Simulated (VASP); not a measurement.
# TlPd3: single point with PBEsol

The system is TlPd3.

```xyz
4
Lattice="-2.0730 2.0730 3.7860 2.0730 -2.0730 3.7860 2.0730 2.0730 -3.7860" Properties=species:S:1:pos:R:3 pbc="T T T"
Tl    0.0000    0.0000    0.0000
Pd    0.0000    2.0730    1.8930
Pd    2.0730    0.0000    1.8930
Pd    0.0000    0.0000    3.7860
```

This cell differs from its parent crystal: zz strain of +1 %.

```yaml
Program: VASP 6.6.1
Task: single point
Functional: PBEsol
Potentials_or_basis: VASP PAW PBE potentials, release 64 (Tl_d, Pd)
Cutoff: 520 eV
k_mesh: 12 × 12 × 12
Occupations: fermi-dirac, width 0.08 eV
Spin: no spin polarisation
Dipole_correction: no
Further_INCAR_settings: ALGO = Normal; EDIFF = 1e-06; NBANDS = 30
```

```json
{"Pressure": "-1.7 GPa", "Band gap on the k mesh": "zero (an odd number of electrons rules out a gap without spin polarisation)"}
```

Stress tensor (GPa, compression positive):
```
-1.66  0.00  0.00
 0.00 -1.66  0.00
 0.00  0.00 -1.74
```

Levels at points of the mesh, in eV from the Fermi level:
| k point | band 18 | band 19 | band 20 | band 21 | band 22 | band 23 | band 24 | band 25 |
| --- | --- | --- | --- | --- | --- | --- | --- | --- |
| (0.00, 0.00, 0.00) | -0.87 | -0.78 | -0.78 | -0.27 | 2.35 | 3.54 | 5.71 | 5.71 |
| (0.50, 0.00, 0.00) | -1.47 | -1.46 | -1.40 | -0.53 | -0.19 | 2.74 | 3.77 | 6.31 |
| (0.50, 0.50, 0.00) | -1.09 | -0.87 | -0.66 | -0.57 | -0.57 | -0.41 | 0.90 | 3.42 |
| (0.50, 0.50, 0.50) | -1.01 | -0.50 | -0.31 | -0.31 | -0.27 | 0.69 | 0.69 | 5.40 |

Run time: 2.5 min on 1 thread of Intel(R) Xeon(R) 6975P-C (Granite Rapids), on a shared host, peak memory 0.41 GiB.

Caveat: the cell differs from its parent crystal (zz strain of +1 %); the PAW data sets were made with another functional, which shifts forces and pressure a little; spin-orbit coupling is left out, which moves the levels of the heavy elements.
